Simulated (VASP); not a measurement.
MnSe, 8 atoms in the cell. It takes space group F-43m (No. 216, cubic). Conventional cell: a = 6.269 Å, b = 6.269 Å, c = 6.269 Å, α = 90.00°, β = 90.00°, γ = 90.00°. Se (site symmetry -43m) has 4 Mn at 2.71 Å as nearest neighbours. Mn (site symmetry -43m) is surrounded by 4 Se at 2.71 Å.  The cell isn't the ideal one: volume scaled by 1.25.

```yaml
Program: VASP 6.6.1
Task: electric field gradients
Functional: PBEsol
Dispersion: rVV10
Potentials_or_basis: VASP PAW PBE potentials, release 64 (Se, Mn_pv)
Cutoff: 520 eV
k_mesh: 5 × 5 × 5
Occupations: gaussian, width 0.05 eV
Spin: collinear spin, ferromagnetic start
Starting_moments: "[0.0, 0.0, 0.0, 0.0, 4.0, 4.0, 4.0, 4.0] μB"
Hubbard_terms: Mn d U = 3 eV
Further_INCAR_settings: ALGO = Normal; EDIFF = 1e-08
```

Potentials or basis: VASP PAW PBE potentials, release 64 (Se, Mn_pv).

Launch:

```bash
$ ase convert -i cif -o vasp MnSe.cif POSCAR
$ cat potpaw_PBE.64/Se/POTCAR potpaw_PBE.64/Mn_pv/POTCAR > POTCAR
$ mpirun -np 1 vasp_std > vasp.out
```

Hardware: 1 thread of Intel(R) Xeon(R) Platinum 8488C (Sapphire Rapids), with other jobs on the host.

**Question.** Estimate the wall time of this run.

**Answer.** Run time: 12 min on 1 thread of Intel(R) Xeon(R) Platinum 8488C (Sapphire Rapids) (shared host), peak memory 0.9 GiB. Counts: scf iterations 23, k points 10.
